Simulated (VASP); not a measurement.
# BaC2: band edges, masses and strain, part 3 of 3

Aim: the gap of BaC2, the masses at its band edges and their response to strain. The start is a computed cell from the Materials Project.

VASP 6.6.1, plane waves and PAW; the level of theory is named at each step.

So far, least gap on mesh and path (eV): step 3 (bands on a dense mesh) 1.47; step 8 (k-mesh 10×10×10, points per path segment 16) 1.47; step 10 (k-mesh 10×10×10, points per path segment 16, strain hydrostatic …) 1.42; step 14 (k-mesh 10×10×10, points per path segment 16, strain along x …) 1.45; step 16 (k-mesh 10×10×10, points per path segment 16, strain along x 0.5 …) 1.48.

### 17. Strained cell, atoms relaxed

Input file INCAR:

```
SYSTEM = BaC2
PREC = Accurate
ENCUT = 520
EDIFF = 1E-06
NELM = 100
ISMEAR = 0
SIGMA = 0.02
LREAL = .FALSE.
ALGO = Normal
GGA = CA
NBANDS = 15
LORBIT = 11
LWAVE = .FALSE.
LCHARG = .FALSE.
KPAR = 4
IBRION = 2
NSW = 30
ISIF = 2
EDIFFG = -0.003
```

Input file POSCAR:

```
BaC2
1.0
   -2.2035210000      2.1925033950      3.6344930000
    2.2035210000     -2.1925033950      3.6344930000
    2.2035210000      2.1925033950     -3.6344930000
Ba C
1 2
Direct
    0.0000000000      0.0000000000      0.0000000000
    0.5865157192      0.5865157192      0.0000000000
    0.4134842808      0.4134842808      0.0000000000
```

Input file KPOINTS:

```
Automatic mesh
0
Gamma
10 10 10
0 0 0
```

Potentials, in the order of the species: Ba_sv and C (LDA family, release 64).

Command:

```bash
> mpirun -np 4 vasp_std
```

Wall time 55 s (4 MPI ranks of Intel Xeon Platinum 8259CL at 2.50GHz (Skylake/Cascade Lake), shared host); peak memory 1.3 GiB.

### 18. Bands of the strained cell

INCAR, as its differences from that of step 17:

```diff
@@ -10,3 +10,3 @@
 GGA = CA
-NBANDS = 15
+NBANDS = 22
 LORBIT = 11
@@ -15,5 +15,2 @@
 KPAR = 4
-IBRION = 2
-NSW = 30
 ISIF = 2
-EDIFFG = -0.003
```

Input file POSCAR:

```
BaC2
1.0
   -2.2035210000      2.1925033950      3.6344930000
    2.2035210000     -2.1925033950      3.6344930000
    2.2035210000      2.1925033950     -3.6344930000
Ba C
1 2
Direct
    0.0000000000      0.0000000000      0.0000000000
    0.5865085977      0.5865085977      0.0000000000
    0.4134914023      0.4134914023      0.0000000000
```

KPOINTS is that of step 17.

Input file KPOINTS_OPT:

```
Line mode
16
Line-mode
Reciprocal
  0.00000000   0.00000000   0.00000000 GAMMA
 -0.34097727   0.34097727  -0.34097727 X

 -0.34097727   0.34097727  -0.34097727 X
 -0.18287117   0.18287117  -0.49908336 L

 -0.18287117   0.18287117  -0.49908336 L
  0.00000000   0.00000000  -0.50000000 T

  0.00000000   0.00000000  -0.50000000 T
 -0.25000000  -0.25000000  -0.25000000 W

 -0.25000000  -0.25000000  -0.25000000 W
 -0.50000000   0.00000000   0.00000000 R

 -0.50000000   0.00000000   0.00000000 R
 -0.65902273  -0.34097727   0.34097727 X1

 -0.65902273  -0.34097727   0.34097727 X1
 -0.50000000  -0.50000000   0.50000000 Z

 -0.50000000  -0.50000000   0.50000000 Z
  0.00000000   0.00000000   0.00000000 GAMMA

  0.00000000   0.00000000   0.00000000 GAMMA
  0.34189391  -0.34189391  -0.34189391 Y

  0.34189391  -0.34189391  -0.34189391 Y
  0.00000000  -0.50000000   0.00000000 S

  0.00000000  -0.50000000   0.00000000 S
 -0.25000000  -0.25000000  -0.25000000 W

  0.18287117  -0.18287117  -0.50091664 L1
  0.34189391  -0.34189391  -0.34189391 Y

 -0.34189391  -0.65810609   0.34189391 Y1
 -0.50000000  -0.50000000   0.50000000 Z
```

Command:

```bash
> mpirun -np 4 vasp_std
```

The job ended after 87 s (4 MPI ranks; peak memory 1.9 GiB; 5.1 min of CPU time).

Electronic bands along the path, in eV, zero at the valence-band top; v1 is the highest filled band, c1 the lowest empty one:

```tsv
point	v4	v3	v2	v1	c1	c2	c3	c4
Γ	-2.34	-1.73	-0.87	-0.86	3.16	3.21	3.66	4.67
0.53 of the way	-2.60	-2.08	-1.53	-0.87	3.35	4.01	5.43	6.74
X	-2.80	-1.82	-1.50	-0.37	4.25	4.92	5.89	6.78
0.47 of the way	-2.77	-1.81	-1.37	-0.39	3.95	4.54	6.12	7.02
L	-2.68	-1.62	-1.24	-0.48	2.71	5.49	5.72	6.84
0.53 of the way	-2.54	-1.24	-1.18	-0.61	1.75	5.52	6.60	6.84
T	-2.48	-1.23	-0.91	-0.72	1.45	5.46	6.34	7.80
0.47 of the way	-2.74	-1.22	-0.99	-0.38	1.84	4.54	6.44	7.84
W	-2.99	-1.15	-1.14	-0.02	2.98	2.99	6.63	7.62
0.53 of the way	-3.17	-1.62	-1.45	-0.01	3.66	3.79	6.35	7.28
R	-3.31	-2.00	-1.69	0.00	4.70	5.22	5.68	5.99
0.53 of the way	-3.04	-1.97	-1.63	-0.23	4.58	5.01	5.57	6.34
X1	-2.80	-1.82	-1.50	-0.37	4.25	4.92	5.89	6.78
0.47 of the way	-2.81	-1.34	-1.20	-0.24	3.12	6.03	6.40	6.47
Z	-2.80	-1.01	-1.00	-0.23	2.60	5.83	6.41	6.43
0.47 of the way	-3.16	-0.98	-0.97	-0.19	2.99	4.65	4.68	5.38
Γ	-2.34	-1.73	-0.87	-0.86	3.16	3.21	3.66	4.67
0.47 of the way	-2.56	-2.01	-1.43	-0.93	3.27	3.85	5.09	6.35
Y	-2.80	-1.81	-1.47	-0.37	4.19	4.95	5.91	6.78
0.53 of the way	-3.10	-1.97	-1.62	-0.19	4.60	5.04	5.59	6.24
S	-3.32	-2.00	-1.66	0.00	4.71	5.21	5.70	5.94
0.53 of the way	-3.14	-1.53	-1.38	-0.01	3.51	3.62	6.49	7.18
W	-2.99	-1.15	-1.14	-0.02	2.98	2.99	6.63	7.62
jump to L1	-2.68	-1.62	-1.24	-0.48	2.71	5.49	5.72	6.84
0.53 of the way	-2.77	-1.80	-1.35	-0.39	3.96	4.50	6.12	7.01
Y	-2.80	-1.81	-1.47	-0.37	4.19	4.95	5.91	6.78
```

Of the projections kept (Ba, C), the largest for each band there; the rest of the weight can lie on other orbitals:

```tsv
point	v4	v3	v2	v1	c1	c2	c3	c4
Γ	C 0.99	C 0.87	C 0.96	C 0.96	Ba 0.64	Ba 0.64	Ba 1.00	Ba 0.83
X	C 0.84	C 0.86	C 0.87	C 0.88	Ba 0.85	C 0.63	C 0.63	Ba 0.67
L	C 0.87	C 0.88	C 0.83	C 0.87	Ba 0.58	Ba 0.84	Ba 0.53	Ba 0.92
T	C 0.93	C 0.82	C 0.90	C 0.88	Ba 0.70	Ba 0.56	Ba 0.92	C 0.73
W	C 0.93	C 0.84	C 0.84	C 0.91	Ba 0.59	Ba 0.59	Ba 0.87	Ba 0.93
R	C 0.90	C 0.86	C 0.85	C 0.91	C 0.91	Ba 0.71	C 0.98	Ba 0.88
```

Between step 8 and this run (strain along y -0.5 %) the value for the least gap on mesh and path moves from 1.47 eV to 1.45 eV.

### 19. Strained cell, atoms relaxed

INCAR, as its differences from that of step 18:

```diff
@@ -10,3 +10,3 @@
 GGA = CA
-NBANDS = 22
+NBANDS = 15
 LORBIT = 11
@@ -15,2 +15,5 @@
 KPAR = 4
+IBRION = 2
+NSW = 30
 ISIF = 2
+EDIFFG = -0.003
```

Input file POSCAR:

```
BaC2
1.0
   -2.2035210000      2.2145386050      3.6344930000
    2.2035210000     -2.2145386050      3.6344930000
    2.2035210000      2.2145386050     -3.6344930000
Ba C
1 2
Direct
    0.0000000000      0.0000000000      0.0000000000
    0.5865157192      0.5865157192      0.0000000000
    0.4134842808      0.4134842808      0.0000000000
```

KPOINTS is that of step 18.

Command:

```bash
> mpirun -np 4 vasp_std
```

Wall time 59 s (4 MPI ranks); peak memory 1.2 GiB; 3.5 min of CPU time.

### 20. Bands of the strained cell

INCAR, as its differences from that of step 19:

```diff
@@ -10,3 +10,3 @@
 GGA = CA
-NBANDS = 15
+NBANDS = 22
 LORBIT = 11
@@ -15,5 +15,2 @@
 KPAR = 4
-IBRION = 2
-NSW = 30
 ISIF = 2
-EDIFFG = -0.003
```

Input file POSCAR:

```
BaC2
1.0
   -2.2035210000      2.2145386050      3.6344930000
    2.2035210000     -2.2145386050      3.6344930000
    2.2035210000      2.2145386050     -3.6344930000
Ba C
1 2
Direct
    0.0000000000      0.0000000000      0.0000000000
    0.5865273274      0.5865273274      0.0000000000
    0.4134726726      0.4134726726      0.0000000000
```

KPOINTS is that of step 19.

Input file KPOINTS_OPT:

```
Line mode
16
Line-mode
Reciprocal
  0.00000000   0.00000000   0.00000000 GAMMA
 -0.34189391   0.34189391   0.34189391 X

 -0.34189391   0.34189391   0.34189391 X
 -0.18470905   0.18470905   0.49907876 L

 -0.18470905   0.18470905   0.49907876 L
  0.00000000   0.00000000   0.50000000 T

  0.00000000   0.00000000   0.50000000 T
  0.25000000   0.25000000   0.25000000 W

  0.25000000   0.25000000   0.25000000 W
  0.00000000   0.50000000   0.00000000 R

  0.00000000   0.50000000   0.00000000 R
  0.34189391   0.65810609  -0.34189391 X1

  0.34189391   0.65810609  -0.34189391 X1
  0.50000000   0.50000000  -0.50000000 Z

  0.50000000   0.50000000  -0.50000000 Z
  0.00000000   0.00000000   0.00000000 GAMMA

  0.00000000   0.00000000   0.00000000 GAMMA
  0.34281514  -0.34281514   0.34281514 Y

  0.34281514  -0.34281514   0.34281514 Y
  0.50000000   0.00000000   0.00000000 S

  0.50000000   0.00000000   0.00000000 S
  0.25000000   0.25000000   0.25000000 W

  0.18470905  -0.18470905   0.50092124 L1
  0.34281514  -0.34281514   0.34281514 Y

  0.65718486   0.34281514  -0.34281514 Y1
  0.50000000   0.50000000  -0.50000000 Z
```

Command:

```bash
> mpirun -np 4 vasp_std
```

Wall time 88 s (4 MPI ranks); peak memory 1.9 GiB.

The run ends at a pressure of -3.30 GPa, with forces up to 0.0016 eV/Å.

### 21. Strained cell, atoms relaxed

INCAR, as its differences from that of step 20:

```diff
@@ -10,3 +10,3 @@
 GGA = CA
-NBANDS = 22
+NBANDS = 15
 LORBIT = 11
@@ -15,2 +15,5 @@
 KPAR = 4
+IBRION = 2
+NSW = 30
 ISIF = 2
+EDIFFG = -0.003
```

Input file POSCAR:

```
BaC2
1.0
   -2.2035210000      2.2035210000      3.6163205350
    2.2035210000     -2.2035210000      3.6163205350
    2.2035210000      2.2035210000     -3.6163205350
Ba C
1 2
Direct
    0.0000000000      0.0000000000      0.0000000000
    0.5865157192      0.5865157192      0.0000000000
    0.4134842808      0.4134842808      0.0000000000
```

KPOINTS is that of step 20.

Command:

```bash
> mpirun -np 4 vasp_std
```

Run time: 46 s. Hardware: 4 MPI ranks; peak memory 1 GiB; 2.7 min of CPU time.

The relaxation ends 0.5 meV an atom lower, with a largest force of 0.0010 eV/Å.

### 22. Bands of the strained cell

INCAR, as its differences from that of step 21:

```diff
@@ -10,3 +10,3 @@
 GGA = CA
-NBANDS = 15
+NBANDS = 22
 LORBIT = 11
@@ -15,5 +15,2 @@
 KPAR = 4
-IBRION = 2
-NSW = 30
 ISIF = 2
-EDIFFG = -0.003
```

Input file POSCAR:

```
BaC2
1.0
   -2.2035210000      2.2035210000      3.6163205350
    2.2035210000     -2.2035210000      3.6163205350
    2.2035210000      2.2035210000     -3.6163205350
Ba C
1 2
Direct
    0.0000000000      0.0000000000      0.0000000000
    0.5869242304      0.5869242304      0.0000000000
    0.4130757696      0.4130757696      0.0000000000
```

KPOINTS is that of step 21.

Input file KPOINTS_OPT:

```
Line mode
16
Line-mode
Reciprocal
  0.00000000   0.00000000   0.00000000 GAMMA
  0.50000000  -0.50000000   0.00000000 X

  0.50000000  -0.50000000   0.00000000 X
  0.50000000  -0.50000000   0.18563957 Y

  0.50000000  -0.50000000   0.18563957 Y
  0.34281979  -0.34281979   0.34281979 S

  0.34281979  -0.34281979   0.34281979 S
  0.00000000   0.00000000   0.00000000 GAMMA

  0.00000000   0.00000000   0.00000000 GAMMA
  0.50000000   0.50000000  -0.50000000 Z

  0.50000000   0.50000000  -0.50000000 Z
  0.65718021   0.34281979  -0.34281979 S1

  0.65718021   0.34281979  -0.34281979 S1
  0.50000000   0.00000000   0.00000000 N

  0.50000000   0.00000000   0.00000000 N
  0.75000000  -0.25000000  -0.25000000 P

  0.75000000  -0.25000000  -0.25000000 P
  0.81436043   0.18563957  -0.50000000 Y1

  0.81436043   0.18563957  -0.50000000 Y1
  0.50000000   0.50000000  -0.50000000 Z

  0.50000000  -0.50000000   0.00000000 X
  0.75000000  -0.25000000  -0.25000000 P
```

Command:

```bash
> mpirun -np 4 vasp_std
```

Elapsed: 61 s, on 4 MPI ranks; peak memory 1.4 GiB; 3.5 min of CPU time.

The run ends at a pressure of -2.90 GPa, with forces up to 0.0033 eV/Å.

### 23. Strained cell, atoms relaxed

INCAR, as its differences from that of step 22:

```diff
@@ -10,3 +10,3 @@
 GGA = CA
-NBANDS = 22
+NBANDS = 15
 LORBIT = 11
@@ -15,2 +15,5 @@
 KPAR = 4
+IBRION = 2
+NSW = 30
 ISIF = 2
+EDIFFG = -0.003
```

Input file POSCAR:

```
BaC2
1.0
   -2.2035210000      2.2035210000      3.6526654650
    2.2035210000     -2.2035210000      3.6526654650
    2.2035210000      2.2035210000     -3.6526654650
Ba C
1 2
Direct
    0.0000000000      0.0000000000      0.0000000000
    0.5865157192      0.5865157192      0.0000000000
    0.4134842808      0.4134842808      0.0000000000
```

KPOINTS is that of step 22.

Command:

```bash
> mpirun -np 4 vasp_std
```

The job ended after 48 s (4 MPI ranks; peak memory 1 GiB; 2.8 min of CPU time).

The relaxation ends 0.4 meV an atom lower, with a largest force of 6.8e-4 eV/Å.

### 24. Bands of the strained cell

INCAR, as its differences from that of step 23:

```diff
@@ -10,3 +10,3 @@
 GGA = CA
-NBANDS = 15
+NBANDS = 22
 LORBIT = 11
@@ -15,5 +15,2 @@
 KPAR = 4
-IBRION = 2
-NSW = 30
 ISIF = 2
-EDIFFG = -0.003
```

Input file POSCAR:

```
BaC2
1.0
   -2.2035210000      2.2035210000      3.6526654650
    2.2035210000     -2.2035210000      3.6526654650
    2.2035210000      2.2035210000     -3.6526654650
Ba C
1 2
Direct
    0.0000000000      0.0000000000      0.0000000000
    0.5861133868      0.5861133868      0.0000000000
    0.4138866132      0.4138866132      0.0000000000
```

KPOINTS is that of step 23.

Input file KPOINTS_OPT:

```
Line mode
16
Line-mode
Reciprocal
  0.00000000   0.00000000   0.00000000 GAMMA
  0.50000000  -0.50000000   0.00000000 X

  0.50000000  -0.50000000   0.00000000 X
  0.50000000  -0.50000000   0.18196363 Y

  0.50000000  -0.50000000   0.18196363 Y
  0.34098182  -0.34098182   0.34098182 S

  0.34098182  -0.34098182   0.34098182 S
  0.00000000   0.00000000   0.00000000 GAMMA

  0.00000000   0.00000000   0.00000000 GAMMA
  0.50000000   0.50000000  -0.50000000 Z

  0.50000000   0.50000000  -0.50000000 Z
  0.65901818   0.34098182  -0.34098182 S1

  0.65901818   0.34098182  -0.34098182 S1
  0.50000000   0.00000000   0.00000000 N

  0.50000000   0.00000000   0.00000000 N
  0.75000000  -0.25000000  -0.25000000 P

  0.75000000  -0.25000000  -0.25000000 P
  0.81803637   0.18196363  -0.50000000 Y1

  0.81803637   0.18196363  -0.50000000 Y1
  0.50000000   0.50000000  -0.50000000 Z

  0.50000000  -0.50000000   0.00000000 X
  0.75000000  -0.25000000  -0.25000000 P
```

Command:

```bash
> mpirun -np 4 vasp_std
```

Wall time 62 s (4 MPI ranks); peak memory 1.4 GiB; 3.6 min of CPU time.

The run ends at a pressure of -3.39 GPa.

### 25. Deformation of the gap

This step: gap under strain, LDA; plane waves and PAW (VASP 6.6.1).

The slopes are differences of the gaps above.

No new run; the numbers come from the runs before.

Linear strain along the axis, or along all three; slopes differ where strain splits an edge or moves it to another point. Gap under strain:

```tsv
strain	gap at -0.5 % (eV)	gap unstrained (eV)	gap at +0.5 % (eV)	slope under compression (eV per unit strain)	slope under tension (eV per unit strain)
hydrostatic	1.417	1.468	1.517	10.3	9.8
along x	1.454	1.468	1.477	2.8	1.8
along y	1.454	1.468	1.477	2.8	1.8
along z	1.44	1.468	1.495	5.6	5.34
```

### 26. Orbitals for bands with HSE06

This step: PBE; plane waves and PAW (Ba_sv, C) (VASP 6.6.1).

The hybrid starts from PBE orbitals, which saves many expensive cycles.

Input file INCAR:

```
SYSTEM = BaC2
PREC = Accurate
ENCUT = 520
EDIFF = 1E-05
NELM = 100
ISMEAR = 0
SIGMA = 0.02
LREAL = .FALSE.
ALGO = Normal
GGA = PE
NBANDS = 15
LORBIT = 11
LWAVE = .TRUE.
LCHARG = .FALSE.
KPAR = 4
```

Input file POSCAR:

```
BaC2
1.0
   -2.2035210000      2.2035210000      3.6344930000
    2.2035210000     -2.2035210000      3.6344930000
    2.2035210000      2.2035210000     -3.6344930000
Ba C
1 2
Direct
    0.0000000000      0.0000000000      0.0000000000
    0.5865157192      0.5865157192      0.0000000000
    0.4134842808      0.4134842808      0.0000000000
```

Input file KPOINTS:

```
Automatic mesh
0
Gamma
6 6 6
0 0 0
```

Command:

```bash
> mpirun -np 4 vasp_std
```

Elapsed: 9 s, on 4 MPI ranks; peak memory 0.85 GiB.

The PAW data sets were made with LDA, a small mismatch for this functional.

This step gave:

```yaml
scf_cycles: 12
bands: 15
irreducible_k_points: 30
free_energy_toten: -20.04 eV
fermi_energy: 0.5358 eV
pressure: 0.3735 GPa
least_direct_gap_at_k: 0.5, 0.5, 0
gap_on_the_k_mesh: 1.629 eV
least_direct_gap_on_the_k_mesh: 2.318 eV
```

Force by atom:

```tsv
atom	x (eV/Å)	y (eV/Å)	z (eV/Å)	size
Ba1	0.000	0.000	0.000	0.000
C2	0.000	0.000	0.508	0.508
C3	0.000	0.000	-0.508	0.508
```

At this level the gap is 1.63 eV on the k-mesh of the self-consistent run, which can miss the band edges.

### 27. Bands with HSE06

This step: HSE06; plane waves and PAW (Ba_sv, C) (VASP 6.6.1).

A quarter of screened exact exchange corrects much of the semilocal gap error; its cost forces a coarser mesh.

Input file INCAR:

```
SYSTEM = BaC2
PREC = Accurate
ENCUT = 520
EDIFF = 1E-06
NELM = 100
ISMEAR = 0
SIGMA = 0.02
LREAL = .FALSE.
ALGO = Normal
LHFCALC = .TRUE.
AEXX = 0.25
GGA = PE
HFSCREEN = 0.2
LASPH = .TRUE.
NBANDS = 15
PRECFOCK = Fast
LORBIT = 11
LWAVE = .FALSE.
LCHARG = .FALSE.
KPAR = 4
ISIF = 2
```

POSCAR is that of step 26.

KPOINTS is that of step 26.

Input file KPOINTS_OPT:

```
Line mode
8
Line-mode
Reciprocal
  0.00000000   0.00000000   0.00000000 GAMMA
  0.00000000   0.00000000   0.50000000 X

  0.00000000   0.00000000   0.50000000 X
 -0.18378782   0.18378782   0.50000000 Y

 -0.18378782   0.18378782   0.50000000 Y
 -0.34189391   0.34189391   0.34189391 S

 -0.34189391   0.34189391   0.34189391 S
  0.00000000   0.00000000   0.00000000 GAMMA

  0.00000000   0.00000000   0.00000000 GAMMA
  0.50000000   0.50000000  -0.50000000 Z

  0.50000000   0.50000000  -0.50000000 Z
  0.34189391   0.65810609  -0.34189391 S1

  0.34189391   0.65810609  -0.34189391 S1
  0.00000000   0.50000000   0.00000000 N

  0.00000000   0.50000000   0.00000000 N
  0.25000000   0.25000000   0.25000000 P

  0.25000000   0.25000000   0.25000000 P
  0.50000000   0.50000000  -0.18378782 Y1

  0.50000000   0.50000000  -0.18378782 Y1
  0.50000000   0.50000000  -0.50000000 Z

  0.00000000   0.00000000   0.50000000 X
  0.25000000   0.25000000   0.25000000 P
```

The run starts from files that an earlier step left in the folder.

Command:

```bash
> mpirun -np 4 vasp_std
```

The job ended after 57 min (4 MPI ranks; peak memory 1.8 GiB).

This step gave:

```
SCF cycles                        : 9
free energy (TOTEN)               : -22.87 eV
Fermi energy                      : -0.4188 eV
pressure                          : -0.8116 GPa
least gap on mesh and path        : 2.908 eV
least direct gap on mesh and path : 3.508 eV
valence top at k                  : 0, 0.5, 0
least direct gap at k             : 0, 0, 0.5
```

The electronic bands at the labelled points (eV, zero at the valence-band top; v1 is the highest filled band, c1 the lowest empty one):

```tsv
point	v4	v3	v2	v1	c1	c2	c3	c4
Γ	-2.68	-1.73	-0.54	-0.54	4.73	4.73	5.24	6.17
0.43 of the way	-2.80	-1.76	-1.01	-0.63	3.84	6.28	6.68	7.09
X	-2.82	-0.96	-0.73	-0.60	2.91	7.22	7.90	9.49
0.43 of the way	-2.87	-0.96	-0.90	-0.57	3.16	7.28	8.14	8.60
Y	-3.00	-1.34	-0.95	-0.47	4.20	7.11	7.50	8.44
0.57 of the way	-3.10	-1.52	-1.08	-0.39	5.61	6.05	7.98	8.68
S	-3.12	-1.52	-1.19	-0.37	5.79	6.52	7.63	8.59
0.57 of the way	-2.85	-1.79	-1.07	-0.83	4.74	5.31	6.56	7.71
Γ	-2.68	-1.73	-0.54	-0.54	4.73	4.73	5.24	6.17
0.43 of the way	-3.48	-0.63	-0.63	-0.38	4.72	5.80	5.80	6.68
Z	-3.14	-0.71	-0.71	-0.21	4.12	7.42	8.07	8.28
0.43 of the way	-3.14	-0.93	-0.83	-0.22	4.47	7.81	8.03	8.36
S1	-3.12	-1.52	-1.19	-0.37	5.79	6.52	7.63	8.59
0.43 of the way	-3.32	-1.69	-1.31	-0.26	6.16	6.54	7.30	8.12
N	-3.62	-1.75	-1.38	0.00	6.29	6.83	7.45	7.63
0.43 of the way	-3.51	-1.40	-1.18	0.00	5.32	5.49	7.93	8.96
P	-3.35	-0.85	-0.85	-0.02	4.53	4.53	8.19	9.24
0.43 of the way	-3.21	-0.93	-0.90	-0.23	3.72	5.91	8.24	8.91
Y1	-3.00	-1.34	-0.95	-0.47	4.20	7.11	7.50	8.44
0.43 of the way	-3.12	-1.35	-0.86	-0.30	5.27	6.32	7.94	8.01
Z	-3.14	-0.71	-0.71	-0.21	4.12	7.42	8.07	8.28
jump to X	-2.82	-0.96	-0.73	-0.60	2.91	7.22	7.90	9.49
0.43 of the way	-3.06	-0.94	-0.67	-0.42	3.24	6.32	7.98	9.53
P	-3.35	-0.85	-0.85	-0.02	4.53	4.53	8.19	9.24
```

Of the projections kept (Ba, C), the largest for each band there; the rest of the weight can lie on other orbitals:

```tsv
point	v4	v3	v2	v1	c1	c2	c3	c4
Γ	C 0.99	C 0.89	C 0.96	C 0.96	Ba 0.66	Ba 0.66	Ba 1.00	Ba 0.84
X	C 0.92	C 0.83	C 0.89	C 0.90	Ba 0.71	Ba 0.62	Ba 0.92	C 0.71
Y	C 0.88	C 0.89	C 0.84	C 0.89	Ba 0.61	Ba 0.85	Ba 0.59	Ba 0.92
S	C 0.84	C 0.87	C 0.88	C 0.89	Ba 0.87	C 0.58	C 0.52	Ba 0.69
Γ	C 0.99	C 0.89	C 0.96	C 0.96	Ba 0.66	Ba 0.66	Ba 1.00	Ba 0.84
Z	C 0.81	C 0.92	C 0.92	C 0.90	Ba 1.00	Ba 0.75	Ba 1.00	C 0.57
```

Force by atom:

```tsv
atom	x (eV/Å)	y (eV/Å)	z (eV/Å)	size
Ba1	0.000	0.000	0.000	0.000
C2	0.000	0.000	-0.329	0.329
C3	0.000	0.000	0.329	0.329
```

At this level the gap is 2.91 eV. The largest force, 0.33 eV/Å, shows that the atoms would still move at this level, mesh and basis.

### 28. Outcome

| Quantity | Value |
| --- | --- |
| gap, LDA | 1.47 eV |
| gap with spin-orbit coupling | 1.46 eV |
| gap, HSE06 without spin-orbit coupling | 2.91 eV |
| electron masses, over edge bands and x, y, z, with spin-orbit coupling | 0.39 to 0.58 electron masses |
| hole masses, over edge bands and x, y, z, with spin-orbit coupling | 0.47 to 137 electron masses |
| mean electronic dielectric constant | 3.53 |

**Reading.** In this I4/mmm structure, which need not be the stable phase, the LDA gap is 1.47 eV and indirect; the smallest direct gap is 2.18 eV. Spin-orbit coupling changes the gap by -0.00 eV. HSE06, on a coarser mesh, gives 2.91 eV, 1.44 eV more. The two step lengths give masses within 8 % of each other, so the edges are near parabolic along x, y and z; other directions were not tested. Stretching all axes by 0.5 % moves the gap by +49 meV. Where a small direct gap sets a mass, a semilocal functional that makes the gap too small makes the mass too light; phonons, excitons and temperature are left out.

[Lines on the potential files, build, host, timing and source positions are cut from VASP's logs without a mark.]

[Logs are printed without paths, hosts, clocks, repeated set-up lines and the standing remarks that a program may print on its own settings, such as how far it seeks lower states.]

[Hosts, paths, dates, database ids (printed as entryN), source tags and the programs' standing remarks are cut or masked in the printed files.]

[In band tables of VASP the shares of atoms and orbitals are scaled to a sum of 1 inside the atoms' spheres.]
